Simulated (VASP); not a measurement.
# HfNi2 (Fd-3m) in VASP: notebook, part 2 of 2

VASP 6.6.1. The steps go on from the part before.

## 3. Single point, r2SCAN (13.07 Å³/atom)

This run uses another cell than the first one, of 13.07 Å³/atom.

File POSCAR:

```
HfNi2
1.0
    0.0000000000      3.3976653134      3.3976653134
    3.3976653134      0.0000000000      3.3976653134
    3.3976653134      3.3976653134      0.0000000000
Hf Ni
2 4
Direct
    0.5000000000      0.5000000000      0.5000000000
    0.7500000000      0.7500000000      0.7500000000
    0.1250000000      0.1250000000      0.1250000000
    0.6250000000      0.1250000000      0.1250000000
    0.1250000000      0.1250000000      0.6250000000
    0.1250000000      0.6250000000      0.1250000000
```

File INCAR.step1:

```
PREC = Accurate
ENCUT = 520
ISMEAR = 0
SIGMA = 0.1
LREAL = F
LASPH = T
NELM = 80
NBANDS = 39
GGA = PE
ALGO = Normal
EDIFF = 1E-4
LWAVE = T
LCHARG = F
```

File INCAR.step2:

```
PREC = Accurate
ENCUT = 520
EDIFF = 1E-7
ISMEAR = 0
SIGMA = 0.1
LREAL = F
LASPH = T
NELM = 80
ALGO = Normal
ISIF = 2
LWAVE = F
LCHARG = F
METAGGA = R2SCAN
LMIXTAU = T
NBANDS = 39
ISTART = 1
```

File KPOINTS:

```
regular mesh
0
Gamma
  10 10 10
```

Potentials or basis: VASP PAW PBE potentials, release 64 (Hf_pv, Ni).

Launch:

```sh
$ cat potpaw_PBE.64/Hf_pv/POTCAR potpaw_PBE.64/Ni/POTCAR > POTCAR
$ cp INCAR.step1 INCAR
$ mpirun -np 1 vasp_std > vasp.out
$ cp INCAR.step2 INCAR
$ mpirun -np 1 vasp_std > vasp.out
```

Wall time 25 min (1 thread of Intel Xeon 8259CL, shared host); peak memory 0.3 GiB.

The run converged. Its results:

```yaml
Free_energy: -140.8463 eV
Pressure: 5.7 GPa
Band_gap_on_the_k_mesh: zero (bands 30 and 31 overlap by 0.42 eV)
```

Levels at points of the mesh, in eV from the Fermi level:
```
           k point  band 26  band 27  band 28  band 29  band 30  band 31  band 32  band 33  band 34  band 35
(0.00, 0.00, 0.00)    -1.50    -1.08    -1.08    -1.08    -0.24    -0.24    -0.24     0.54     1.13     1.13
(0.50, 0.00, 0.00)    -1.27    -1.27    -0.24     0.01     0.01     0.28     0.71     0.71     0.73     0.73
(0.50, 0.50, 0.00)    -1.37    -1.37    -1.37    -0.82    -0.82     0.98     0.98     1.36     1.36     2.03
```

Caveat: the cell stands under pressure; the PAW data sets were made with another functional, which shifts forces and pressure a little; spin-orbit coupling is left out, which moves the levels of the heavy elements.

## 4. Single point, r2SCAN

This run uses another cell than the first one, of 13.48 Å³/atom.

Changes to POSCAR since step 3:

```diff
@@ -2,5 +2,5 @@
 1.0
-    0.0000000000      3.3976653134      3.3976653134
-    3.3976653134      0.0000000000      3.3976653134
-    3.3976653134      3.3976653134      0.0000000000
+    0.0000000000      3.4323377624      3.4323377624
+    3.4323377624      0.0000000000      3.4323377624
+    3.4323377624      3.4323377624      0.0000000000
 Hf Ni
```

File INCAR.step1:

```
ALGO     = Normal         # electronic algorithm
EDIFF    = 1E-4           # SCF threshold, eV
ENCUT    = 520            # plane-wave cutoff, eV
GGA      = PE             # functional
ISMEAR   = 0              # smearing method
LASPH    = True           # aspherical terms in the spheres
LCHARG   = False          # write CHGCAR
LREAL    = False          # projectors in reciprocal space
LWAVE    = True           # write WAVECAR
NBANDS   = 39             # bands
NELM     = 80             # most SCF steps
PREC     = Accurate       # precision mode
SIGMA    = 0.1            # smearing width, eV
```

File INCAR.step2:

```
ALGO     = Normal         # electronic algorithm
EDIFF    = 1E-6           # SCF threshold, eV
ENCUT    = 520            # plane-wave cutoff, eV
ISIF     = 2              # what is computed and relaxed
ISMEAR   = 0              # smearing method
ISTART   = 1            
LASPH    = True           # aspherical terms in the spheres
LCHARG   = False          # write CHGCAR
LMIXTAU  = True         
LREAL    = False          # projectors in reciprocal space
LWAVE    = False          # write WAVECAR
METAGGA  = R2SCAN         # meta-GGA
NBANDS   = 39             # bands
NELM     = 80             # most SCF steps
PREC     = Accurate       # precision mode
SIGMA    = 0.1            # smearing width, eV
```

File KPOINTS:

```
k-points
0
Gamma
  10 10 10
```

Launch:

```sh
$ cat potpaw_PBE.64/Hf_pv/POTCAR potpaw_PBE.64/Ni/POTCAR > POTCAR
$ cp INCAR.step1 INCAR
$ mpirun -np 1 vasp_std > vasp.out
$ cp INCAR.step2 INCAR
$ mpirun -np 1 vasp_std > vasp.out
```

Wall time 21 min (1 thread of Intel Xeon 8259CL, shared host); peak memory 0.3 GiB.

The run converged. Its results:

```yaml
Free_energy: -140.8842 eV
Pressure: -0.5 GPa
Band_gap_on_the_k_mesh: zero (bands 30 and 31 overlap by 0.43 eV)
```

Levels at points of the mesh, in eV from the Fermi level:
```tsv
k point	band 27	band 28	band 29	band 30	band 31	band 32	band 33	band 34
(0.00, 0.00, 0.00)	-1.04	-1.04	-1.04	-0.23	-0.23	-0.23	0.56	1.09
(0.50, 0.00, 0.00)	-1.23	-0.23	0.05	0.05	0.28	0.67	0.67	0.71
(0.50, 0.50, 0.00)	-1.31	-1.31	-0.80	-0.80	0.96	0.96	1.28	1.28
```

Caveat: the PAW data sets were made with another functional, which shifts forces and pressure a little; spin-orbit coupling is left out, which moves the levels of the heavy elements. Spin polarisation is off, so any magnetic state and its effect on volume and gap are missing.

## 5. Single point, r2SCAN

This run uses another cell than the first one, of 13.48 Å³/atom.

POSCAR is that of step 4.

File INCAR.step1:

```
SYSTEM = HfNi2
PREC     = Accurate       ! precision mode
ENCUT    = 520            ! plane-wave cutoff, eV
ISMEAR   = 0              ! smearing method
SIGMA    = 0.1            ! smearing width, eV
LREAL    = .False.        ! projectors in reciprocal space
LASPH    = .True.         ! aspherical terms in the spheres
NELM     = 80             ! most SCF steps
NBANDS   = 39             ! bands
GGA      = PE             ! functional
ALGO     = Normal         ! electronic algorithm
EDIFF    = 1E-4           ! SCF threshold, eV
LWAVE    = .True.         ! write WAVECAR
LCHARG   = .False.        ! write CHGCAR
```

File INCAR.step2:

```
SYSTEM = HfNi2
PREC     = Accurate       ! precision mode
ENCUT    = 520            ! plane-wave cutoff, eV
EDIFF    = 1E-6           ! SCF threshold, eV
ISMEAR   = 0              ! smearing method
SIGMA    = 0.1            ! smearing width, eV
LREAL    = .False.        ! projectors in reciprocal space
LASPH    = .True.         ! aspherical terms in the spheres
NELM     = 80             ! most SCF steps
ALGO     = Normal         ! electronic algorithm
ISIF     = 2              ! what is computed and relaxed
LWAVE    = .False.        ! write WAVECAR
LCHARG   = .False.        ! write CHGCAR
METAGGA  = R2SCAN         ! meta-GGA
LMIXTAU  = .True.       
NBANDS   = 39             ! bands
ISTART   = 1
```

File KPOINTS:

```
regular mesh
0
Gamma
  10 10 10
  0 0 0
```

Launch:

```sh
$ cat potpaw_PBE.64/Hf_pv/POTCAR potpaw_PBE.64/Ni/POTCAR > POTCAR
$ cp INCAR.step1 INCAR
$ mpirun -np 1 vasp_std > vasp.out
$ cp INCAR.step2 INCAR
$ mpirun -np 1 vasp_std > vasp.out
```

It took 21 min on 1 thread of Intel Xeon 8259CL, shared host; peak memory 0.3 GiB.

Results (log left out):

| Property | Result |
| --- | --- |
| Free energy | -140.8842 eV |
| Pressure | -0.5 GPa |
| Band gap on the k mesh | zero (bands 30 and 31 overlap by 0.43 eV) |

Levels at points of the mesh, in eV from the Fermi level:
| k point | band 28 | band 29 | band 30 | band 31 | band 32 | band 33 |
| --- | --- | --- | --- | --- | --- | --- |
| (0.00, 0.00, 0.00) | -1.04 | -1.04 | -0.23 | -0.23 | -0.23 | 0.56 |
| (0.50, 0.00, 0.00) | -0.23 | 0.05 | 0.05 | 0.28 | 0.67 | 0.67 |
| (0.50, 0.50, 0.00) | -1.31 | -0.80 | -0.80 | 0.96 | 0.96 | 1.28 |

Caveat: the PAW data sets were made with another functional, which shifts forces and pressure a little; spin-orbit coupling is left out, which moves the levels of the heavy elements. Spin polarisation is off, so any magnetic state and its effect on volume and gap are missing.

## 6. Summary

| cell | gap on the mesh (eV) | pressure (GPa) |
| --- | --- | --- |
| a = 4.755 Å, angles 60.0°, 6 atoms | none | 12.9 |
| a = 4.805 Å, angles 60.0°, 6 atoms | none | 5.7 |
| a = 4.854 Å, angles 60.0°, 6 atoms | none | -0.5 |

Alike in all rows: task single point; level r2SCAN; potentials or basis VASP PAW PBE potentials, release 64 (Hf_pv, Ni); no spin polarisation; k mesh 10 × 10 × 10; cutoff (eV) 520; smearing gaussian 0.1 eV.

Caveats: the PAW data sets were made with another functional, which shifts forces and pressure a little; spin-orbit coupling is left out, which moves the levels of the heavy elements; the cell stands under pressure (at least some runs).

Absolute energies hang on the potentials; compare differences alone.
